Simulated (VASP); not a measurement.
A run of VASP 6.6.1:

INCAR

```
PREC     = Accurate       # precision mode
ENCUT    = 520            # plane-wave cutoff, eV
EDIFF    = 1E-6           # SCF threshold, eV
ISMEAR   = 0              # smearing method
SIGMA    = 0.1            # smearing width, eV
LREAL    = False          # projectors in reciprocal space
LASPH    = True           # aspherical terms in the spheres
NELM     = 100            # most SCF steps
ALGO     = Fast           # electronic algorithm
ISIF     = 2              # what is computed and relaxed
LWAVE    = False          # write WAVECAR
LCHARG   = False          # write CHGCAR
GGA      = PE             # functional
NBANDS   = 26             # bands
```

Contents of KPOINTS:

```
Automatic mesh
0
Gamma
  4 4 4
```

File POSCAR:

```
HfIr3
1.0
    3.9430580000      0.0000000000      0.0000000000
    0.0000000000      3.9430580000      0.0000000000
    0.0000000000      0.0000000000      3.9430580000
Hf Ir
1 3
Direct
    0.0000000000      0.0000000000      0.0000000000
    0.0000000000      0.5000000000      0.5000000000
    0.5000000000      0.5000000000      0.0000000000
    0.5000000000      0.0000000000      0.5000000000
```

Potentials or basis: VASP PAW PBE potentials, release 64 (Hf_pv, Ir).

Command:

```sh
$ cat potpaw_PBE.64/Hf_pv/POTCAR potpaw_PBE.64/Ir/POTCAR > POTCAR
$ mpirun -np 1 vasp_std > vasp.out
```

Hardware: 1 thread of Intel(R) Xeon(R) Platinum 8488C (Sapphire Rapids), on a shared host.

Task: How long does it take, and how much memory?

Result: Run time: 20 s on 1 thread of Intel(R) Xeon(R) Platinum 8488C (Sapphire Rapids), with other jobs on the host, peak memory 0.16 GiB. Counts: scf iterations 16, k points 10.
